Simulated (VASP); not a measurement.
In2Ge2O7:

```xyz
11
Lattice="3.2950 -4.3600 0.0000 3.2950 4.3600 0.0000 -1.0208 0.0000 4.8027" Properties=species:S:1:pos:R:3 pbc="T T T"
In    2.7846    1.6830    2.4014
In    2.7846   -1.6830    2.4014
Ge    0.6020    0.0000    4.3609
Ge    4.9672    0.0000    0.4418
O     0.0000    0.0000    0.0000
O     2.4794    0.0000    1.0470
O     3.0898    0.0000    3.7557
O     0.8558   -1.4126    3.4147
O     4.7134   -1.4126    1.3880
O     4.7134    1.4126    1.3880
O     0.8558    1.4126    3.4147
```

* Program: VASP 6.6.1
* Task: relaxation of cell and atoms
* Functional: PBE
* Potentials or basis: VASP PAW PBE potentials, release 64 (In_d, Ge_d, O)
* Cutoff: 520 eV
* k mesh: 5 × 5 × 6
* Occupations: gaussian, width 0.1 eV
* Spin: no spin polarisation

At the start: pressure 15.1 GPa; volume 12.54 Å³/atom.

**Question.** Where does the relaxation end?

**Answer.** Over 16 steps the energy falls by 53.9 meV/atom and the volume is 13.48 Å³/atom (+7.4 %); space group C2/m (No. 12, to 0.05 Å).

The path:
```
step  energy change (eV)  largest force (eV/Å)  pressure (GPa)  volume (Å³)
   1              0.0000                1.4544           15.14       137.99
   2              0.3058                1.4678          -13.33       163.04
   3             -0.5828                0.2387           -0.22       148.31
   4             -0.5833                0.2401            0.12       148.02
   5             -0.5832                0.2422            0.37       147.82
   6             -0.5861                0.2525            0.07       148.22
   7             -0.5875                0.0945            0.17       148.08
   8             -0.5907                0.0569           -0.20       148.46
   9             -0.5912                0.0550           -0.44       148.69
  10             -0.5923                0.0481            0.09       148.20
  11             -0.5924                0.0351            0.02       148.27
  12             -0.5926                0.0441            0.03       148.23
  13             -0.5926                0.0274            0.03       148.24
  14             -0.5926                0.0165           -0.03       148.27
  15             -0.5926                0.0140           -0.01       148.27
  16             -0.5927                0.0063            0.00       148.26
```

Final structure:
```
In Ge O
1.0
     3.37944   -4.48515   -0.01186
     3.37944    4.48515   -0.01186
    -1.06429    0.00000    4.89438
In Ge O
2 2 7
Direct
  0.30782 0.69218 0.50000
  0.69218 0.30782 0.50000
  0.23369 0.23369 0.90541
  0.76631 0.76631 0.09459
  0.00000 0.00000 0.00000
  0.41007 0.41007 0.22579
  0.58993 0.58993 0.77421
  0.40476 0.07406 0.71074
  0.92594 0.59524 0.28926
  0.59524 0.92594 0.28926
  0.07406 0.40476 0.71074
```

The PBE cell relaxation behind this (11 atoms in its input) needed 14 min of wall time on 4 MPI ranks of Intel Xeon 6975P-C (Granite Rapids). Command: `mpirun -np 4 vasp_std > vasp.out`. The host was shared with other jobs, which can slow a run.
